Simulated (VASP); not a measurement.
# Fe3Rh (Fm-3m) in VASP: notebook

The runs below take Fe3Rh through single point, with PBEsol.

Everything below comes from runs of VASP 6.6.1. Logs are shortened: lines on timing, memory, paths and dates and some standing lists are left out, and cuts for length are marked.

**1. The cell of the first run**

Symmetry: Fm-3m, No. 225, cubic system. Conventional cell: a = 5.659 Å, b = 5.659 Å, c = 5.659 Å, α = 90.00°, β = 90.00°, γ = 90.00°. Fe (site symmetry -43m) has 10 Fe at 2.45 to 2.83 Å and 4 Rh at 2.45 Å within 3.2 Å. Fe (site symmetry m-3m) has 8 Fe at 2.45 Å and 6 Rh at 2.83 Å within 3.2 Å. Rh (site symmetry m-3m) has 14 Fe at 2.45 to 2.83 Å within 3.2 Å.

**2. Single point, PBEsol, collinear spin, ferromagnetic start**

Input file INCAR:

```
ALGO = Normal ; EDIFF = 1E-7
ENCUT = 520 ; GGA = PS
ISIF = 2 ; ISMEAR = -1
ISPIN = 2 ; LASPH = True
LCHARG = False ; LMAXMIX = 4
LORBIT = 11 ; LREAL = False
LWAVE = False ; MAGMOM = 4.5 4.5 4.5 0
NBANDS = 32 ; NELM = 150
PREC = Accurate ; SIGMA = 0.1
```

Input file KPOINTS:

```
k-points
0
Gamma
  7 7 7
```

Input file POSCAR:

```
Fe3Rh
1.0
    0.0000000000      2.8292739546      2.8292739546
    2.8292739546      0.0000000000      2.8292739546
    2.8292739546      2.8292739546      0.0000000000
Fe Rh
3 1
Direct
    0.7500000000      0.7500000000      0.7500000000
    0.2500000000      0.2500000000      0.2500000000
    0.0000000000      0.0000000000      0.0000000000
    0.5000000000      0.5000000000      0.5000000000
```

Potentials or basis: VASP PAW PBE potentials, release 64 (Fe, Rh_pv).

On the command line:

```sh
> cat potpaw_PBE.64/Fe/POTCAR potpaw_PBE.64/Rh_pv/POTCAR > POTCAR
> mpirun -np 1 vasp_std > vasp.out
```

OUTCAR:

```text
EDIFF = 1E-7
   ENCUT = 520
   GGA = PS
   ISIF = 2
   ISMEAR = -1
   ISPIN = 2
   LASPH = True
   LORBIT = 11
   LREAL = False
   NELM = 150
   PREC = Accurate

 ion  position               nearest neighbor table
   1  0.750  0.750  0.750-   3 2.45   4 2.45   4 2.45   4 2.45   4 2.45   3 2.45   3 2.45   3 2.45
                             2 2.83   2 2.83   2 2.83   2 2.83   2 2.83   2 2.83
   2  0.250  0.250  0.250-   3 2.45   4 2.45   3 2.45   3 2.45   3 2.45   4 2.45   4 2.45   4 2.45
                             1 2.83   1 2.83   1 2.83   1 2.83   1 2.83   1 2.83
   3  0.000  0.000  0.000-   1 2.45   2 2.45   1 2.45   1 2.45   1 2.45   2 2.45   2 2.45   2 2.45
                             4 2.83   4 2.83   4 2.83   4 2.83   4 2.83   4 2.83
   4  0.500  0.500  0.500-   1 2.45   2 2.45   2 2.45   2 2.45   2 2.45   1 2.45   1 2.45   1 2.45
                             3 2.83   3 2.83   3 2.83   3 2.83   3 2.83   3 2.83

  LATTYP: Found a face centered cubic cell.
 ALAT       =     5.6585479092

  Lattice vectors:

 A1 = (   0.0000000000,   2.8292739546,   2.8292739546)
 A2 = (   2.8292739546,   0.0000000000,   2.8292739546)
 A3 = (   2.8292739546,   2.8292739546,   0.0000000000)

Analysis of symmetry for initial positions (statically):
=====================================================================
 Subroutine PRICEL returns:
 Original cell was already a primitive cell.

 Routine SETGRP: Setting up the symmetry group for a
 face centered cubic supercell.

 Subroutine GETGRP returns: Found 48 space group operations
 (whereof 48 operations were pure point group operations)
 out of a pool of 48 trial point group operations.

The static configuration has the point symmetry O_h .

Analysis of symmetry for dynamics (positions and initial velocities):
=====================================================================
 Subroutine PRICEL returns:
 Original cell was already a primitive cell.

 Routine SETGRP: Setting up the symmetry group for a
 face centered cubic supercell.

 Subroutine GETGRP returns: Found 48 space group operations
 (whereof 48 operations were pure point group operations)
 out of a pool of 48 trial point group operations.

The dynamic configuration has the point symmetry O_h .

Analysis of structural, dynamic, and magnetic symmetry:
=====================================================================
 Subroutine PRICEL returns:
 Original cell was already a primitive cell.

 Routine SETGRP: Setting up the symmetry group for a
 face centered cubic supercell.

 Subroutine GETGRP returns: Found 48 space group operations
 (whereof 48 operations were pure point group operations)
 out of a pool of 48 trial point group operations.

The overall configuration has the point symmetry O_h .

[... 129 lines left out ...]
  energy-cutoff  :      520.00
  volume of cell :       45.30
 maximum number of plane-waves:      1243
 NGX is ok and might be reduce to    30
   NGX = 15   NGY = 15   NGZ = 15

 number of electron      39.0000000 magnetization      13.5000000

 number of electron      39.0000004 magnetization       8.4570346

 Free energy of the ion-electron system (eV)
  ---------------------------------------------------
  ext. energy  EPLUGINS =         0.00000000
  ---------------------------------------------------
  free energy    TOTEN  =       -34.68849250 eV

  energy without entropy =      -34.57202305  energy(sigma->0) =      -34.63025777

 E-fermi :   8.3939     XC(G=0): -13.8534

 val. band max:        8.3865034357   @ k =  -0.2857   0.1429   0.0000
 cond. band min:       8.4214303283   @ k =  -0.4286   0.2857   0.0000
 fundamental gap:      0.0349268926
 Fermi energy:         8.3938585914

 spin component 1

 k-point     1 :       0.0000    0.0000    0.0000
  band No.  band energies     occupation
      1     -38.7251      1.00000
      2     -38.7251      1.00000
      3     -38.7251      1.00000
      4      -0.6740      1.00000
      5       2.3581      1.00000
      6       2.3581      1.00000
[... 669 lines left out ...]
     30      20.3088      0.00000
     31      20.6280      0.00000
 Fermi energy:         8.3938585914

 spin component 2

 k-point     1 :       0.0000    0.0000    0.0000
  band No.  band energies     occupation
      1     -38.0054      1.00000
      2     -38.0054      1.00000
      3     -38.0054      1.00000
      4      -0.3376      1.00000
      5       3.6899      1.00000
      6       3.6899      1.00000
[... 669 lines left out ...]
     30      21.3193      0.00000
     31      21.5272      0.00000
 [bands above 31 left out]

------------------------ aborting loop because EDIFF is reached ----------------------------------------

  FORCE on cell =-STRESS in cart. coord.  units (eV):
  Direction    XX          YY          ZZ          XY          YZ          ZX
  --------------------------------------------------------------------------------------
  -------------------------------------------------------------------------------------
  Total        4.5518220      4.5518220      4.5518220     -0.0000000      0.0000000     -0.0000000
  in kB      161.0055505    161.0055505    161.0055505     -0.0000000      0.0000000     -0.0000000
  external PRESSURE =     161.0055505 kB  Pullay stress =       0.0000000 kB

 VOLUME and BASIS-vectors are now :
 -----------------------------------------------------------------------------
  energy-cutoff  :      520.00
  volume of cell :       45.30
      direct lattice vectors                 reciprocal lattice vectors
     0.000000000  2.829273955  2.829273955    -0.176723784  0.176723784  0.176723784
     2.829273955  0.000000000  2.829273955     0.176723784 -0.176723784  0.176723784
     2.829273955  2.829273955  0.000000000     0.176723784  0.176723784 -0.176723784

 POSITION                                       TOTAL-FORCE (eV/Angst)
 -----------------------------------------------------------------------------------
      4.24391      4.24391      4.24391        -0.000000     -0.000000     -0.000000
      1.41464      1.41464      1.41464         0.000000      0.000000      0.000000
      0.00000      0.00000      0.00000        -0.000000      0.000000      0.000000
      2.82927      2.82927      2.82927        -0.000000      0.000000      0.000000
 -----------------------------------------------------------------------------------
    total drift:                                0.000000     -0.000000      0.000000

  FREE ENERGIE OF THE ION-ELECTRON SYSTEM (eV)
  ---------------------------------------------------
  free  energy   TOTEN  =       -34.6884925000 eV

  energy  without entropy=      -34.5720230485  energy(sigma->0) =      -34.63025777

 total charge

# of ion       s       p       d       tot
------------------------------------------
    1        0.518   0.598   6.238   7.354
    2        0.518   0.598   6.238   7.354
    3        0.480   0.556   6.306   7.343
    4        0.468   6.390   7.167  14.025
--------------------------------------------------
tot          1.984   8.141  25.950  36.075

 magnetization (x)

# of ion       s       p       d       tot
------------------------------------------
    1        0.004  -0.024   2.626   2.606
    2        0.004  -0.024   2.626   2.606
    3       -0.004  -0.022   2.369   2.344
    4       -0.025  -0.038   0.883   0.820
--------------------------------------------------
tot         -0.021  -0.107   8.504   8.375
```

It took 2.2 min on 1 thread of Intel Xeon Platinum 8488C (Sapphire Rapids), shared host; peak memory 0.21 GiB.

Results:

* Free energy: -34.6885 eV
* Pressure: 16.1 GPa
* Net moment: 8.46 μB per cell
* Site moments: Fe +2.61, +2.34 (each value once); Rh +0.82 μB
* Valence electrons inside the program's atomic spheres: Fe 7.35, 7.34 (each value once); Rh 14.03

Levels at points of the mesh, in eV from the Fermi level:
Spin up:
| k point | band 20 | band 21 | band 22 | band 23 | band 24 | band 25 | band 26 | band 27 | band 28 | band 29 |
| --- | --- | --- | --- | --- | --- | --- | --- | --- | --- | --- |
| (0.00, 0.00, 0.00) | -0.66 | -0.66 | -0.03 | -0.03 | -0.03 | 8.18 | 8.18 | 8.18 | 9.61 | 9.76 |
Spin down:
| k point | band 12 | band 13 | band 14 | band 15 | band 16 | band 17 | band 18 | band 19 |
| --- | --- | --- | --- | --- | --- | --- | --- | --- |
| (0.00, 0.00, 0.00) | -2.00 | -0.86 | -0.86 | -0.86 | 0.86 | 0.86 | 1.64 | 1.64 |

Caveat: the cell stands under pressure; the PAW data sets were made with another functional, which shifts forces and pressure a little.

**3. Single point, PBEsol, collinear spin, ferromagnetic start**

This run uses another cell than the first one, of 11.64 Å³/atom.

Input file INCAR:

```
ALGO     = Normal         # electronic algorithm
EDIFF    = 1E-6           # SCF threshold, eV
ENCUT    = 520            # plane-wave cutoff, eV
GGA      = PS             # functional
ISIF     = 2              # what is computed and relaxed
ISMEAR   = -1             # smearing method
ISPIN    = 2              # spin polarisation
LASPH    = True           # aspherical terms in the spheres
LCHARG   = True           # write CHGCAR
LELF     = True           # ELF
LMAXMIX  = 4              # l up to which the mixer works
LORBIT   = 11             # projections on sites
LREAL    = False          # projectors in reciprocal space
LVHAR    = True         
LWAVE    = False          # write WAVECAR
MAGMOM   = 4.5 4.5 4.5 0  # initial moments
NBANDS   = 32             # bands
NELM     = 150            # most SCF steps
PREC     = Accurate       # precision mode
SIGMA    = 0.1            # smearing width, eV
```

KPOINTS is that of step 2.

Input file POSCAR:

```
Fe3Rh
1.0
    0.0000000000      2.8552320464      2.8552320464
    2.8552320464      0.0000000000      2.8552320464
    2.8552320464      2.8552320464      0.0000000000
Fe Rh
3 1
Direct
    0.7500000000      0.7500000000      0.7500000000
    0.2500000000      0.2500000000      0.2500000000
    0.0000000000      0.0000000000      0.0000000000
    0.5000000000      0.5000000000      0.5000000000
```

Potentials or basis: VASP PAW PBE potentials, release 64 (Fe, Rh_pv).

On the command line:

```sh
> cat potpaw_PBE.64/Fe/POTCAR potpaw_PBE.64/Rh_pv/POTCAR > POTCAR
> mpirun -np 1 vasp_std > vasp.out
```

Run time: 98 s. Hardware: 1 thread of Intel Xeon Platinum 8488C (Sapphire Rapids), shared host; peak memory 0.21 GiB.

It converged, with:

| Item | Value |
| --- | --- |
| Free energy | -34.7871 eV |
| Pressure | 9.1 GPa |
| Net moment | 8.67 μB per cell |
| Site moments | Fe +2.67, +2.41 (each value once); Rh +0.84 μB |
| Valence electrons inside the program's atomic spheres | Fe 7.29, 7.28 (each value once); Rh 13.98 |

Levels at points of the mesh, in eV from the Fermi level:
Spin up:
| k point | band 22 | band 23 | band 24 | band 25 | band 26 | band 27 |
| --- | --- | --- | --- | --- | --- | --- |
| (0.00, 0.00, 0.00) | -0.09 | -0.09 | -0.09 | 8.00 | 8.00 | 8.00 |
Spin down:
| k point | band 12 | band 13 | band 14 | band 15 | band 16 | band 17 | band 18 | band 19 |
| --- | --- | --- | --- | --- | --- | --- | --- | --- |
| (0.00, 0.00, 0.00) | -1.88 | -0.75 | -0.75 | -0.75 | 0.88 | 0.88 | 1.65 | 1.65 |

Caveat: the cell stands under pressure; the PAW data sets were made with another functional, which shifts forces and pressure a little.

**4. Single point, PBEsol, collinear spin, ferromagnetic start**

This run uses another cell than the first one, of 11.95 Å³/atom.

Input file INCAR:

```
PREC     = Accurate       # precision mode
ENCUT    = 520            # plane-wave cutoff, eV
EDIFF    = 1E-6           # SCF threshold, eV
ISMEAR   = -1             # smearing method
SIGMA    = 0.1            # smearing width, eV
LREAL    = F              # projectors in reciprocal space
LASPH    = T              # aspherical terms in the spheres
NELM     = 150            # most SCF steps
ALGO     = Normal         # electronic algorithm
ISIF     = 2              # what is computed and relaxed
LWAVE    = F              # write WAVECAR
LCHARG   = F              # write CHGCAR
ISPIN    = 2              # spin polarisation
MAGMOM   = 4.5 4.5 4.5 0  # initial moments
LORBIT   = 11             # projections on sites
LMAXMIX  = 4              # l up to which the mixer works
GGA      = PS             # functional
NBANDS   = 32             # bands
```

Input file KPOINTS:

```
Automatic mesh
0
Gamma
  7 7 7
```

Input file POSCAR:

```
Fe3Rh
1.0
    0.0000000000      2.8807265386      2.8807265386
    2.8807265386      0.0000000000      2.8807265386
    2.8807265386      2.8807265386      0.0000000000
Fe Rh
3 1
Direct
    0.7500000000      0.7500000000      0.7500000000
    0.2500000000      0.2500000000      0.2500000000
    0.0000000000      0.0000000000      0.0000000000
    0.5000000000      0.5000000000      0.5000000000
```

On the command line:

```sh
> cat potpaw_PBE.64/Fe/POTCAR potpaw_PBE.64/Rh_pv/POTCAR > POTCAR
> mpirun -np 1 vasp_std > vasp.out
```

Run time: 1.8 min. Hardware: 1 thread of Intel Xeon Platinum 8488C (Sapphire Rapids), shared host; peak memory 0.21 GiB.

It converged, with:

```yaml
Free_energy: -34.8343 eV
Pressure: 3.0 GPa
Net_moment: 8.85 μB per cell
Site_moments: Fe +2.73, +2.47 (each value once); Rh +0.86 μB
Valence_electrons_inside_the_program's_atomic_spheres: Fe 7.22; Rh 13.93
```

Levels at points of the mesh, in eV from the Fermi level:
Spin up:
| k point | band 20 | band 21 | band 22 | band 23 | band 24 | band 25 | band 26 | band 27 | band 28 | band 29 |
| --- | --- | --- | --- | --- | --- | --- | --- | --- | --- | --- |
| (0.00, 0.00, 0.00) | -0.69 | -0.69 | -0.15 | -0.15 | -0.15 | 7.84 | 7.84 | 7.84 | 9.04 | 9.30 |
Spin down:
```tsv
k point	band 13	band 14	band 15	band 16	band 17	band 18
(0.00, 0.00, 0.00)	-0.66	-0.66	-0.66	0.90	0.90	1.66
```

Caveat: the cell stands under pressure; the PAW data sets were made with another functional, which shifts forces and pressure a little.

**5. Single point, PBEsol, collinear spin, ferromagnetic start**

This run uses another cell than the first one, of 12.27 Å³/atom.

Input file INCAR:

```
SYSTEM = Fe3Rh
PREC = Accurate
ENCUT = 520
EDIFF = 1E-7
ISMEAR = -1
SIGMA = 0.1
LREAL = .False.
LASPH = .True.
NELM = 150
ALGO = Normal
ISIF = 2
LWAVE = .False.
LCHARG = .True.
ISPIN = 2
MAGMOM = 4.5 4.5 4.5 0
LORBIT = 11
LMAXMIX = 4
GGA = PS
LELF = .True.
LVHAR = .True.
NBANDS = 32
```

Input file KPOINTS:

```
Automatic mesh
0
Gamma
  7 7 7
  0 0 0
```

Input file POSCAR:

```
Fe3Rh
1.0
    0.0000000000      2.9057775920      2.9057775920
    2.9057775920      0.0000000000      2.9057775920
    2.9057775920      2.9057775920      0.0000000000
Fe Rh
3 1
Direct
    0.7500000000      0.7500000000      0.7500000000
    0.2500000000      0.2500000000      0.2500000000
    0.0000000000      0.0000000000      0.0000000000
    0.5000000000      0.5000000000      0.5000000000
```

On the command line:

```sh
> cat potpaw_PBE.64/Fe/POTCAR potpaw_PBE.64/Rh_pv/POTCAR > POTCAR
> mpirun -np 1 vasp_std > vasp.out
```

Run time: 87 s. Hardware: 1 thread of Intel Xeon Platinum 8488C (Sapphire Rapids), shared host; peak memory 0.23 GiB.

Results (log left out):

* Free energy: -34.8369 eV
* Pressure: -2.3 GPa
* Band gap on the k mesh: zero (filled and empty bands overlap)
* Net moment: 9.00 μB per cell
* Site moments: Fe +2.78, +2.52 (each value once); Rh +0.87 μB
* Valence electrons inside the program's atomic spheres: Fe 7.17; Rh 13.89

Levels at points of the mesh, in eV from the Fermi level:
Spin up:
```tsv
k point	band 22	band 23	band 24	band 25	band 26	band 27
(0.00, 0.00, 0.00)	-0.22	-0.22	-0.22	7.68	7.68	7.68
```
Spin down:
```
           k point  band 11  band 12  band 13  band 14  band 15  band 16  band 17  band 18  band 19  band 20
(0.00, 0.00, 0.00)    -1.67    -1.67    -0.58    -0.58    -0.58     0.91     0.91     1.67     1.67     1.71
```

Caveat: the PAW data sets were made with another functional, which shifts forces and pressure a little.

**6. Single point, PBEsol, collinear spin, ferromagnetic start**

This run uses another cell than the first one, of 12.58 Å³/atom.

Input file INCAR:

```
PREC = Accurate
ENCUT = 520
EDIFF = 1E-6
ISMEAR = -1
SIGMA = 0.1
LREAL = F
LASPH = T
NELM = 150
ALGO = Normal
ISIF = 2
LWAVE = F
LCHARG = F
ISPIN = 2
MAGMOM = 4.5 4.5 4.5 0
LORBIT = 11
LMAXMIX = 4
GGA = PS
NBANDS = 32
```

Input file KPOINTS:

```
Automatic mesh
0
Gamma
  7 7 7
```

Input file POSCAR:

```
Fe3Rh
1.0
    0.0000000000      2.9304040000      2.9304040000
    2.9304040000      0.0000000000      2.9304040000
    2.9304040000      2.9304040000      0.0000000000
Fe Rh
3 1
Direct
    0.7500000000      0.7500000000      0.7500000000
    0.2500000000      0.2500000000      0.2500000000
    0.0000000000      0.0000000000      0.0000000000
    0.5000000000      0.5000000000      0.5000000000
```

Potentials or basis: VASP PAW PBE potentials, release 64 (Fe, Rh_pv).

On the command line:

```sh
> cat potpaw_PBE.64/Fe/POTCAR potpaw_PBE.64/Rh_pv/POTCAR > POTCAR
> mpirun -np 1 vasp_std > vasp.out
```

It took 78 s on 1 thread of Intel Xeon Platinum 8488C (Sapphire Rapids), shared host; peak memory 0.23 GiB.

Results (log left out):

* Free energy: -34.8002 eV
* Pressure: -7.1 GPa
* Net moment: 9.12 μB per cell
* Site moments: Fe +2.82, +2.56 (each value once); Rh +0.88 μB
* Valence electrons inside the program's atomic spheres: Fe 7.12; Rh 13.85

Levels at points of the mesh, in eV from the Fermi level:
Spin up:
```
           k point  band 22  band 23  band 24  band 25  band 26  band 27
(0.00, 0.00, 0.00)    -0.28    -0.28    -0.28     7.52     7.52     7.52
```
Spin down:
```tsv
k point	band 13	band 14	band 15	band 16	band 17	band 18
(0.00, 0.00, 0.00)	-0.51	-0.51	-0.51	0.91	0.91	1.66
```

Caveat: the cell stands under tension; the PAW data sets were made with another functional, which shifts forces and pressure a little.

**7. Overview**

```csv
cell,gap on the mesh (eV),pressure (GPa),moment (μB)
"a = 4.001 Å, angles 60.0°, 4 atoms",none,16.1,8.46
"a = 4.038 Å, angles 60.0°, 4 atoms",none,9.1,8.67
"a = 4.074 Å, angles 60.0°, 4 atoms",none,3.0,8.85
"a = 4.109 Å, angles 60.0°, 4 atoms",none,-2.3,9.00
"a = 4.144 Å, angles 60.0°, 4 atoms",none,-7.1,9.12
```

Alike in all rows: task single point; level PBEsol; potentials or basis VASP PAW PBE potentials, release 64 (Fe, Rh_pv); spin collinear, ferromagnetic start; k mesh 7 × 7 × 7; cutoff (eV) 520; smearing fermi-dirac 0.1 eV.

Caveats: the PAW data sets were made with another functional, which shifts forces and pressure a little; the cell stands under pressure (at least some runs); the cell stands under tension (at least some runs).

Total energies depend on the potentials used, so only differences within one code and one set of settings carry meaning.

The gap in the log of VASP goes by the Fermi energy; the results here count the filled bands.